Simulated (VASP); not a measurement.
# MgO (Periclase) (Fm-3m) in VASP: single point with HSE06

Aim: the single point of MgO (Periclase) with HSE06.

All numbers are computed with VASP 6.6.1; they aren't measurements. Logs are shortened: lines on timing, memory, paths and dates and some standing lists are left out, and cuts for length are marked.

**1. The cell of the first run**

Symmetry: Fm-3m, No. 225, cubic system. The conventional cell has a = 4.217 Å, b = 4.217 Å, c = 4.217 Å, α = 90.00°, β = 90.00°, γ = 90.00°. Within 2.8 Å of Mg (site symmetry m-3m) lie 6 O at 2.11 Å. O (site symmetry m-3m) has 6 Mg at 2.11 Å within 2.8 Å.

**2. Single point, HSE06**

Contents of POSCAR:

```
MgO
1.0
    0.0000000000      2.1085000000      2.1085000000
    2.1085000000      0.0000000000      2.1085000000
    2.1085000000      2.1085000000      0.0000000000
Mg O
1 1
Direct
    0.0000000000      0.0000000000      0.0000000000
    0.5000000000      0.5000000000      0.5000000000
```

Contents of INCAR.step1:

```
ALGO     = Normal         # electronic algorithm
EDIFF    = 1E-5           # SCF threshold, eV
ENCUT    = 520            # plane-wave cutoff, eV
GGA      = PE             # functional
ISIF     = 2              # what is computed and relaxed
ISMEAR   = 0              # smearing method
LASPH    = T              # aspherical terms in the spheres
LCHARG   = F              # write CHGCAR
LREAL    = F              # projectors in reciprocal space
LUSENCCL = F            
LWAVE    = T              # write WAVECAR
NBANDS   = 11             # bands
NELM     = 100            # most SCF steps
PREC     = Accurate       # precision mode
SIGMA    = 0.01           # smearing width, eV
```

Contents of INCAR.step2:

```
ALGO     = Normal         # electronic algorithm
EDIFF    = 1E-7           # SCF threshold, eV
ENCUT    = 520            # plane-wave cutoff, eV
GGA      = PE             # functional
HFSCREEN = 0.2079         # screening, 1/A
ISIF     = 2              # what is computed and relaxed
ISMEAR   = 0              # smearing method
ISTART   = 1            
LASPH    = T              # aspherical terms in the spheres
LCHARG   = F              # write CHGCAR
LHFCALC  = T              # exact exchange
LREAL    = F              # projectors in reciprocal space
LUSENCCL = F            
LWAVE    = F              # write WAVECAR
NBANDS   = 11             # bands
NELM     = 100            # most SCF steps
PREC     = Accurate       # precision mode
PRECFOCK = Normal       
SIGMA    = 0.01           # smearing width, eV
```

Contents of KPOINTS:

```
k-points
0
Gamma
  6 6 6
```

Potentials or basis: VASP PAW PBE potentials, release 64 (Mg, O).

The run is started by

```
$ cat potpaw_PBE.64/Mg/POTCAR potpaw_PBE.64/O/POTCAR > POTCAR
$ cp INCAR.step1 INCAR
$ mpirun -np 1 vasp_std > vasp.out
$ cp INCAR.step2 INCAR
$ mpirun -np 1 vasp_std > vasp.out
```

OUTCAR:

```text
EDIFF = 1E-7
   ENCUT = 520
   GGA = PE
   HFSCREEN = 0.2079
   ISIF = 2
   ISMEAR = 0
   ISTART = 1
   LASPH = T
   LHFCALC = T
   LREAL = F
   NELM = 100
   PREC = Accurate
   PRECFOCK = Normal

 ion  position               nearest neighbor table
   1  0.000  0.000  0.000-   2 2.11   2 2.11   2 2.11   2 2.11   2 2.11   2 2.11
   2  0.500  0.500  0.500-   1 2.11   1 2.11   1 2.11   1 2.11   1 2.11   1 2.11

  LATTYP: Found a face centered cubic cell.
 ALAT       =     4.2170000000

  Lattice vectors:

 A1 = (   0.0000000000,   2.1085000000,   2.1085000000)
 A2 = (   2.1085000000,   0.0000000000,   2.1085000000)
 A3 = (   2.1085000000,   2.1085000000,   0.0000000000)

Analysis of symmetry for initial positions (statically):
=====================================================================
 Subroutine PRICEL returns:
 Original cell was already a primitive cell.

 Routine SETGRP: Setting up the symmetry group for a
 face centered cubic supercell.

 Subroutine GETGRP returns: Found 48 space group operations
 (whereof 48 operations were pure point group operations)
 out of a pool of 48 trial point group operations.

The static configuration has the point symmetry O_h .

Analysis of symmetry for dynamics (positions and initial velocities):
=====================================================================
 Subroutine PRICEL returns:
 Original cell was already a primitive cell.

 Routine SETGRP: Setting up the symmetry group for a
 face centered cubic supercell.

 Subroutine GETGRP returns: Found 48 space group operations
 (whereof 48 operations were pure point group operations)
 out of a pool of 48 trial point group operations.

The dynamic configuration has the point symmetry O_h .

 Subroutine INISYM returns: Found 48 space group operations
 (whereof 48 operations are pure point group operations),
 and found     1 'primitive' translations

----------------------------------------------------------------------------------------

                                     Primitive cell

  volume of cell :      18.7478

  direct lattice vectors                    reciprocal lattice vectors
     0.000000000  2.108500000  2.108500000    -0.237135404  0.237135404  0.237135404
[... 90 lines left out ...]
   EMIN   =  10.00;   EMAX   =-10.00  energy-range for DOS
   EFERMI =   0.00;   METHOD = LEGACY
   ISMEAR =     0;   SIGMA  =   0.01  broadening in eV -4-tet -1-fermi 0-gaus
   EFERMI_NEDOS =   21; number of points for ismear=-14 and -15
   IALGO  =     38    algorithm
   IMIX   =      1    mixing-type and parameters
     AMIX     =   0.40;   BMIX     =  1.00
     AMIX_MAG =   1.60;   BMIX_MAG =  1.00
  volume/ion in A,a.u.               =       9.37        63.26
  Fermi-wavevector in a.u.,A,eV,Ry     =   1.232503  2.329092 20.668107  1.519063
  Thomas-Fermi vector in A             =   2.367270
   LORBIT       =      0    0 simple, 1 ext, 2 COOP (PROOUT), +10 PAW based schemes
   GGA     = PE    functional components
   LHFCALC =     T    Hartree Fock is set to
   PRECFOCK=normal    Normal, Fast or Accurate (Low or Medium for compatibility)
   ENCUT4O =  -1.0   cutoff for four orbital integrals eV
   NKREDX  =     1    reduce k-point grid by
   NKREDY  =     1    reduce k-point grid by
   NKREDZ  =     1    reduce k-point grid by
   AEXX    =    0.2500 exact exchange contribution
   HFSCREEN=    0.2079 screening length (either q_TF or 0.3 A-1)
   HFSCREENC=   0.2079 screening length for correlation (either q_TF or 0.3 A-1)
   ENCUTFOCK=  -1.0 apply spherical cutoff to Coloumb kernel
   IVDW    =     0    specifies the selected vdW correction
   LEPSILON=     F    determine dielectric tensor
   LRPA    =     F    only Hartree local field effects (RPA)
 non-spin polarized calculation
 Gauss-broadening in eV      SIGMA  =   0.01
  energy-cutoff  :      520.00
  volume of cell :       18.75
 maximum number of plane-waves:       531
 NGX is ok and might be reduce to    24
  NGX = 18; NGY = 18; NGZ = 18

 number of electron       8.0000005 magnetization

 Free energy of the ion-electron system (eV)
  ---------------------------------------------------
  ext. energy  EPLUGINS =         0.00000000
  ---------------------------------------------------
  free energy    TOTEN  =       -14.20873897 eV

  energy without entropy =      -14.20873897  energy(sigma->0) =      -14.20873897

 E-fermi :   2.0451     XC(G=0):  -9.0836

 val. band max:        1.9169019402   @ k =   0.0000   0.0000   0.0000
 cond. band min:       8.3171959023   @ k =   0.0000   0.0000   0.0000
 fundamental gap:      6.4002939621
 Fermi energy:         2.0450947652

 k-point     1 :       0.0000    0.0000    0.0000
  band No.  band energies     occupation
      1     -16.8880      2.00000
      2       1.9169      2.00000
      3       1.9169      2.00000
      4       1.9169      2.00000
      5       8.3172      0.00000
      6      19.6442      0.00000
      7      19.6442      0.00000
      8      19.6442      0.00000
      9      23.5626      0.00000
     10      25.4922      0.00000
     11      25.4922      0.00000
[... 197 lines left out ...]
 k-point    16 :      -0.3333    0.5000    0.1667
  band No.  band energies     occupation
      1     -15.2375      2.00000
      2      -1.8844      2.00000
      3      -0.4793      2.00000
      4       0.1300      2.00000
      5      14.3131      0.00000
      6      15.2502      0.00000
      7      16.5034      0.00000
      8      20.5475      0.00000
      9      24.3812      0.00000
     10      28.7449      0.00000
     11      30.4131      0.00000

------------------------ aborting loop because EDIFF is reached ----------------------------------------

  FORCE on cell =-STRESS in cart. coord.  units (eV):
  Direction    XX          YY          ZZ          XY          YZ          ZX
  --------------------------------------------------------------------------------------
  -------------------------------------------------------------------------------------
  Total       -0.2486127     -0.2486127     -0.2486127      0.0000000      0.0000000      0.0000000
  in kB      -21.2462874    -21.2462874    -21.2462874      0.0000000      0.0000000      0.0000000
  external PRESSURE =     -21.2462874 kB  Pullay stress =       0.0000000 kB

 VOLUME and BASIS-vectors are now :
 -----------------------------------------------------------------------------
  energy-cutoff  :      520.00
  volume of cell :       18.75
      direct lattice vectors                 reciprocal lattice vectors
     0.000000000  2.108500000  2.108500000    -0.237135404  0.237135404  0.237135404
     2.108500000  0.000000000  2.108500000     0.237135404 -0.237135404  0.237135404
     2.108500000  2.108500000  0.000000000     0.237135404  0.237135404 -0.237135404

 POSITION                                       TOTAL-FORCE (eV/Angst)
 -----------------------------------------------------------------------------------
      0.00000      0.00000      0.00000         0.000000     -0.000000      0.000000
      2.10850      2.10850      2.10850         0.000000      0.000000      0.000000
 -----------------------------------------------------------------------------------
    total drift:                                0.000105      0.000141      0.000141

  FREE ENERGIE OF THE ION-ELECTRON SYSTEM (eV)
  ---------------------------------------------------
  free  energy   TOTEN  =       -14.2087389695 eV

  energy  without entropy=      -14.2087389695  energy(sigma->0) =      -14.20873897
```

OUTCAR.step1:

```text
EDIFF = 1E-5
   ENCUT = 520
   GGA = PE
   ISIF = 2
   ISMEAR = 0
[... 435 lines left out ...]
 -----------------------------------------------------------------------------------
      0.00000      0.00000      0.00000         0.000000     -0.000000      0.000000
      2.10850      2.10850      2.10850         0.000000      0.000000     -0.000000
 -----------------------------------------------------------------------------------
    total drift:                               -0.000000     -0.000000      0.000000

  FREE ENERGIE OF THE ION-ELECTRON SYSTEM (eV)
  ---------------------------------------------------
  free  energy   TOTEN  =       -11.9067412431 eV

  energy  without entropy=      -11.9067412431  energy(sigma->0) =      -11.90674124
```

Wall time 26 min (1 × NVIDIA H100 80GB with 1 thread of AMD EPYC 7R13 (Zen 3), shared host); peak memory 1.2 GiB.

What came out:

- Free energy: -14.2087 eV
- Pressure: -2.1 GPa
- Band gap on the k mesh: 6.40 eV, direct

Caveat: the k points lie up to 0.43 Å⁻¹ apart; the PAW data sets were made with another functional, which shifts forces and pressure a little.
